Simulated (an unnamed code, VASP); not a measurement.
# Co (Cobalt) in two plane-wave programs, part 2 of 2

One calculation is typed for both programs; each brings its own data sets. How far apart do they land? The cell is taken from a series of runs on this material, whose earlier steps may have relaxed, scaled, displaced or heated it; both programs get it as it stands.

VASP 6.6.1 and the unnamed code.

So far: The structure; the unnamed code: zone-centre phonons, LDA.

**3. VASP: zone-centre phonons, LDA**

Level of this step: LDA, spin-polarised from a ferromagnetic start; plane waves and PAW (Co) (VASP).

The same cell, functional (in two slightly different forms), mesh and smearing now go to VASP, with its own data sets.

Lines of VASP's logs that name or quote its potential files are left out.

Contents of INCAR:

```
SYSTEM = Co
PREC = Accurate
ENCUT = 600
EDIFF = 1E-08
NELM = 200
ISMEAR = 0
SIGMA = 0.15
LREAL = .FALSE.
ALGO = Normal
GGA = CA
NBANDS = 18
ISPIN = 2
MAGMOM = 1.61 1.61
LASPH = .TRUE.
LMAXMIX = 4
LORBIT = 11
LWAVE = .FALSE.
LCHARG = .FALSE.
ISIF = 2
IBRION = 8
GGA_COMPAT = .FALSE.
KPAR = 2
```

Contents of POSCAR:

```
Co
1.0
    2.5074000000      0.0000000000      0.0000000000
   -1.2537000000      2.1714720974      0.0000000000
    0.0000000000      0.0000000000      4.0699000000
Co
2
Direct
    0.3333333333      0.6666666667      0.2500000000
    0.6666666667      0.3333333333      0.7500000000
```

Contents of KPOINTS:

```
Automatic mesh
0
Gamma
12 12 6
0 0 0
```

The projector-augmented-wave data sets are Co (LDA family, release 64).

Started as:

```console
> mpirun -np 2 vasp_std
```

Numbers of over 12 decimals in the logs are rounded to 6 here.

What it wrote:

```text
[banner, memory and clock lines left out]
running    2 mpi-ranks, on    1 nodes
 distrk:  each k-point on    1 cores,    2 groups
 distr:  one band on    1 cores,    1 groups

 POSCAR found type information on POSCAR Co
 POSCAR found :  1 types and       2 ions
 LDA part: xc-table for (Slater(with rela. corr.)+CA(PZ))
 , standard interpolation
 POSCAR, INCAR and KPOINTS ok, starting setup
 FFT: planning ... GRIDC
 FFT: planning ... GRID_SOFT
 FFT: planning ... GRID
 WAVECAR not read
 entering main loop
       N       E                     dE             d eps       ncg     rms          rms(c)
DAV:   1     0.871786470427E+02    0.87179E+02   -0.88286E+03  5592   0.147E+03
DAV:   2    -0.146274022555E+02   -0.10181E+03   -0.92453E+02  5490   0.239E+02
DAV:   3    -0.184838667974E+02   -0.38565E+01   -0.36909E+01  6092   0.600E+01
DAV:   4    -0.185420044293E+02   -0.58138E-01   -0.58093E-01  6808   0.628E+00
DAV:   5    -0.185436572358E+02   -0.16528E-02   -0.16527E-02  6422   0.100E+00    0.148E+01
DAV:   6    -0.166926815233E+02    0.18510E+01   -0.10675E+01  5866   0.689E+01    0.860E+00
DAV:   7    -0.161176406466E+02    0.57504E+00   -0.18468E+00  6176   0.266E+01    0.360E+00
DAV:   8    -0.160992471581E+02    0.18393E-01   -0.14618E-02  7404   0.108E+00    0.173E+00
DAV:   9    -0.160846113262E+02    0.14636E-01   -0.24123E-03  9046   0.816E-01    0.547E-01
DAV:  10    -0.160835689440E+02    0.10424E-02   -0.29369E-04  7168   0.207E-01    0.272E-01
DAV:  11    -0.160833912237E+02    0.17772E-03   -0.11358E-04  7138   0.187E-01    0.415E-02
DAV:  12    -0.160833778803E+02    0.13343E-04   -0.10101E-05  7312   0.252E-02    0.237E-02
DAV:  13    -0.160833682198E+02    0.96604E-05   -0.26765E-06  8568   0.248E-02    0.136E-02
DAV:  14    -0.160833685671E+02   -0.34729E-06   -0.31914E-07  7004   0.699E-03    0.285E-03
DAV:  15    -0.160833685568E+02    0.10285E-07   -0.23420E-08  4928   0.248E-03    0.124E-03
DAV:  16    -0.160833685639E+02   -0.70788E-08   -0.20837E-09  3210   0.688E-04
   1 F= -.16083369E+02 E0= -.16071269E+02  d E =-.241987E-01  mag=     3.1127
 Linear response reoptimize wavefunctions to high precision
DAV:   1    -0.160833685626E+02    0.12924E-08   -0.53083E-10  3246   0.308E-04
DAV:   2    -0.160833685626E+02   -0.18872E-10   -0.21534E-10  2944   0.148E-04
 Linear response DOF=           2
 Linear response progress:
  Degree of freedom:   1/  2
       N       E                     dE             d eps       ncg     rms          rms(c)
RMM:   1    -0.159479670012E+00   -0.15948E+00   -0.11275E-01 31492   0.240E+00
RMM:   2    -0.158080365884E+00    0.13993E-02   -0.48542E-03 32921   0.714E-01    0.517E-01
RMM:   3    -0.157435702790E+00    0.64466E-03   -0.20276E-03 34740   0.296E-01    0.244E-01
RMM:   4    -0.157364640570E+00    0.71062E-04   -0.18304E-04 37156   0.938E-02    0.551E-02
RMM:   5    -0.157192968008E+00    0.17167E-03   -0.16628E-04 36193   0.853E-02    0.224E-02
RMM:   6    -0.157216967187E+00   -0.23999E-04   -0.13420E-05 38447   0.310E-02    0.375E-02
RMM:   7    -0.157212194034E+00    0.47732E-05   -0.16134E-06 32794   0.143E-02    0.636E-03
RMM:   8    -0.157201877521E+00    0.10317E-04   -0.32669E-07 39464   0.394E-03    0.314E-03
RMM:   9    -0.157189394095E+00    0.12483E-04   -0.52200E-08 37606   0.170E-03    0.729E-04
RMM:  10    -0.157188223002E+00    0.11711E-05   -0.95186E-09 40976   0.836E-04    0.214E-04
RMM:  11    -0.157187513131E+00    0.70987E-06   -0.41616E-09 41017   0.291E-04    0.946E-05
RMM:  12    -0.157186790875E+00    0.72226E-06   -0.29969E-09 41256   0.113E-04    0.390E-05
RMM:  13    -0.157186631508E+00    0.15937E-06   -0.21035E-09 42448   0.565E-05    0.174E-05
RMM:  14    -0.157186603480E+00    0.28028E-07    0.42880E-09 42306   0.366E-05    0.606E-06
RMM:  15    -0.157186592679E+00    0.10801E-07    0.50640E-09 43387   0.298E-05    0.284E-06
RMM:  16    -0.157186583977E+00    0.87016E-08   -0.42966E-10 40534   0.279E-05    0.823E-07
 first order change of Fermi-energy   0.13173E-04
 force on displaced ion       1 direction 1 :  -2.275   0.001   0.000
 Linear response progress:
  Degree of freedom:   2/  2
       N       E                     dE             d eps       ncg     rms          rms(c)
RMM:   1    -0.184047617085E+00   -0.18405E+00   -0.14240E-01 10780   0.259E+00
RMM:   2    -0.177517457187E+00    0.65302E-02   -0.51627E-03 10362   0.952E-01    0.521E-01
RMM:   3    -0.177559150083E+00   -0.41693E-04   -0.27270E-03 11792   0.345E-01    0.247E-01
RMM:   4    -0.177664739291E+00   -0.10559E-03   -0.25286E-04 12463   0.104E-01    0.852E-02
RMM:   5    -0.177967729748E+00   -0.30299E-03   -0.88731E-05 10052   0.110E-01    0.262E-01
RMM:   6    -0.177832748651E+00    0.13498E-03   -0.10674E-04 11002   0.102E-01    0.189E-02
RMM:   7    -0.177887451837E+00   -0.54703E-04   -0.32444E-05 12965   0.348E-02    0.708E-03
RMM:   8    -0.177874427915E+00    0.13024E-04    0.19335E-07 13311   0.872E-03    0.349E-03
RMM:   9    -0.177865101652E+00    0.93263E-05   -0.23212E-07 13434   0.206E-03    0.171E-03
RMM:  10    -0.177861416499E+00    0.36852E-05   -0.63053E-07 13256   0.988E-04    0.246E-04
RMM:  11    -0.177861370430E+00    0.46069E-07   -0.20903E-07 14078   0.320E-04    0.912E-05
RMM:  12    -0.177861129250E+00    0.24118E-06   -0.74439E-08 13738   0.111E-04    0.502E-05
RMM:  13    -0.177860749640E+00    0.37961E-06   -0.15374E-07 14133   0.590E-05    0.136E-05
RMM:  14    -0.177860676324E+00    0.73316E-07   -0.53982E-08 13788   0.368E-05    0.328E-06
RMM:  15    -0.177860691314E+00   -0.14990E-07   -0.67867E-08 14451   0.285E-05    0.147E-06
RMM:  16    -0.177860692447E+00   -0.11334E-08   -0.67733E-08 13696   0.256E-05    0.746E-07
 first order change of Fermi-energy   0.37161E-03
 force on displaced ion       1 direction 3 :   0.000  -0.000  -4.209
 Linear response finished
```

From OUTCAR (step 3):

```text
ion  position               nearest neighbor table
   1  0.333  0.667  0.250-   2 2.50   2 2.50   2 2.50   2 2.50   2 2.50   2 2.50
   2  0.667  0.333  0.750-   1 2.50   1 2.50   1 2.50   1 2.50   1 2.50   1 2.50

  LATTYP: Found a hexagonal cell.
 ALAT       =     2.5074000000
 C/A-ratio  =     1.6231554598

 Subroutine GETGRP returns: Found 24 space group operations
 (whereof 12 operations were pure point group operations)

The static configuration has the point symmetry D_3d.
 The point group associated with its full space group is D_6h.

 Found     76 irreducible k-points:

   k-points           NKPTS =     76   k-points in BZ     NKDIM =     76   number of bands    NBANDS=     18

   dimension x,y,z NGX =    20 NGY =   20 NGZ =   36
   dimension x,y,z NGXF=    40 NGYF=   40 NGZF=   72

   ENCUT  =  600.0 eV  44.10 Ry    6.64 a.u.   5.01  5.01  8.13*2*pi/ulx,y,z

   NELECT =      18.0000    total number of electrons

 k-points in reciprocal lattice and weights: Automatic mesh
   0.00000000  0.00000000  0.00000000       0.001
   0.08333333  0.00000000  0.00000000       0.007
   0.16666667 -0.00000000  0.00000000       0.007
   0.25000000 -0.00000000  0.00000000       0.007
   0.33333333  0.00000000  0.00000000       0.007
   0.41666667 -0.00000000  0.00000000       0.007
   0.50000000 -0.00000000  0.00000000       0.003
   0.08333333  0.08333333  0.00000000       0.007
   0.16666667  0.08333333  0.00000000       0.014
[...]
0.33333333  0.25000000  0.50000000       0.014
   0.33333333  0.33333333  0.50000000       0.002

 average (electrostatic) potential at core
       1 -78.5123       2 -78.5123

  Total       -3.0133387     -3.0133387     -3.3165226      0.0000000     -0.0000000      0.0000000
  in kB     -217.8697432   -217.8697432   -239.7904737      0.0000000     -0.0000000      0.0000000
  external PRESSURE =    -225.1766534 kB  Pullay stress =       0.0000000 kB

  energy-cutoff  :      600.00
  volume of cell :       22.16
      direct lattice vectors                 reciprocal lattice vectors
     2.507400000  0.000000000  0.000000000     0.398819494  0.230258542  0.000000000
    -1.253700000  2.171472097  0.000000000     0.000000000  0.460517085  0.000000000
     0.000000000  0.000000000  4.069900000     0.000000000  0.000000000  0.245706283

 POSITION                                       TOTAL-FORCE (eV/Angst)
 -----------------------------------------------------------------------------------
     -0.00000      1.44765      1.01747        -0.000000      0.000000      0.000000
      1.25370      0.72382      3.05242         0.000000     -0.000000      0.000000
 -----------------------------------------------------------------------------------
    total drift:                                0.000000      0.000000     -0.000000

 Eigenvectors and eigenvalues of the dynamical matrix
 ----------------------------------------------------

   1 f  =    5.908210 THz    37.122380 2PiTHz  197.076684 cm-1    24.434384 meV
             X         Y         Z           dx          dy          dz
     -0.000000  1.447648  1.017475     0.000000    0.000000   -0.707107
      1.253700  0.723824  3.052425     0.000000    0.000000    0.707107

   2 f  =    4.344164 THz    27.295189 2PiTHz  144.905723 cm-1    17.966012 meV
             X         Y         Z           dx          dy          dz
     -0.000000  1.447648  1.017475    -0.707107    0.000000    0.000000
      1.253700  0.723824  3.052425     0.707107    0.000000    0.000000

   3 f  =    4.344164 THz    27.295189 2PiTHz  144.905723 cm-1    17.966012 meV
             X         Y         Z           dx          dy          dz
     -0.000000  1.447648  1.017475     0.000000   -0.707107    0.000000
      1.253700  0.723824  3.052425     0.000000    0.707107    0.000000

   4 f  =    0.000000 THz     0.000000 2PiTHz    0.000000 cm-1     0.000000 meV
             X         Y         Z           dx          dy          dz
     -0.000000  1.447648  1.017475     0.707107    0.000000    0.000000
      1.253700  0.723824  3.052425     0.707107    0.000000    0.000000

   5 f  =    0.000000 THz     0.000000 2PiTHz    0.000000 cm-1     0.000000 meV
             X         Y         Z           dx          dy          dz
     -0.000000  1.447648  1.017475     0.000000    0.707107    0.000000
      1.253700  0.723824  3.052425     0.000000    0.707107    0.000000

   6 f  =    0.000000 THz     0.000000 2PiTHz    0.000000 cm-1     0.000000 meV
             X         Y         Z           dx          dy          dz
     -0.000000  1.447648  1.017475     0.000000    0.000000    0.707107
      1.253700  0.723824  3.052425     0.000000    0.000000    0.707107

 ELASTIC MODULI CONTR FROM IONIC RELAXATION (kBar)
 Direction    XX          YY          ZZ          XY          YZ          ZX
 --------------------------------------------------------------------------------
 XX         -85.7702     85.7702     -0.0000     -0.0000     -0.0000      0.0000
 YY          85.7702    -85.7702      0.0000      0.0000      0.0000      0.0000
 ZZ          -0.0000      0.0000     -0.0000     -0.0000      0.0000      0.0000
 XY          -0.0000      0.0000     -0.0000    -85.7702      0.0000      0.0000
 YZ          -0.0000      0.0000      0.0000      0.0000     -0.0000      0.0000
 ZX           0.0000      0.0000      0.0000      0.0000      0.0000      0.0000
 --------------------------------------------------------------------------------

 magnetization (x)
# of ion       s       p       d       tot
------------------------------------------
    1       -0.013  -0.037   1.612   1.562
    2       -0.013  -0.037   1.612   1.562
--------------------------------------------------
tot         -0.025  -0.073   3.224   3.125
```

The magnetic state follows from one typed start and may not be the lowest.

**4. Side by side**

Known differences besides the potentials themselves: VASP starts from the moments at which the unnamed code ended; the two LDA forms differ slightly; VASP's run holds the zone centre alone; the data sets hold 34 valence electrons in the unnamed code (on its PAW soft_1 files) and 18 in VASP; the cutoff is 260 eV in the unnamed code and 600 eV in VASP; VASP's log shows a relativistic correction to its local exchange, the unnamed code's none; the unnamed code's log warns that its cutoff lies below the recommended one. Total energies have different zeros and are not compared.

Both answers:

```tsv
quantity	unnamed code	VASP	difference
optical mode 1 to 2 (cm⁻¹)	133.8	144.9	-7.64 %
optical mode 3 (cm⁻¹)	158.1	197.1	-19.77 %
```

Modes are paired by rising frequency, not by their patterns, so a pair may set unlike modes beside each other; they are those without the splitting of longitudinal modes. Moments aren't recorded for both runs of this pair, so they may hold unlike magnetic states.

**5. Outcome**

| Item | Value |
| --- | --- |
| r.m.s. difference of the optical zone-centre modes, each program's sorted by frequency (zone-centre phonons, LDA) | 24 cm⁻¹ |
| difference in optical mode 3 (zone-centre phonons, LDA) | -19.8 % |

The r.m.s. difference of the optical zone-centre modes, each program's sorted by frequency is 24 cm⁻¹ (zone-centre phonons, LDA). The data sets hold unlike numbers of valence electrons (34 in the unnamed code and 18 in VASP), so part of the differences may come from the potentials. Among the rows given in per cent, the largest difference of the zone-centre phonons, LDA pair is in optical mode 3, -19.8 %. What causes the difference of the zone-centre phonons, LDA pair stays open here; the unnamed code's own log doubts the convergence of this run. How closely two codes agree says nothing of how well the functional describes the real material.

[Lines on the potential files, build, host, timing and source positions are cut from VASP's logs without a mark.]

[Logs are printed without paths, hosts, clocks, repeated set-up lines and the standing remarks that a program may print on its own settings, such as how far it seeks lower states.]

[Hosts, paths, dates, database ids (printed as entryN), source tags and the programs' standing remarks are cut or masked in the printed files.]

[VASP runs that did not converge can be left out without a line of their own.]
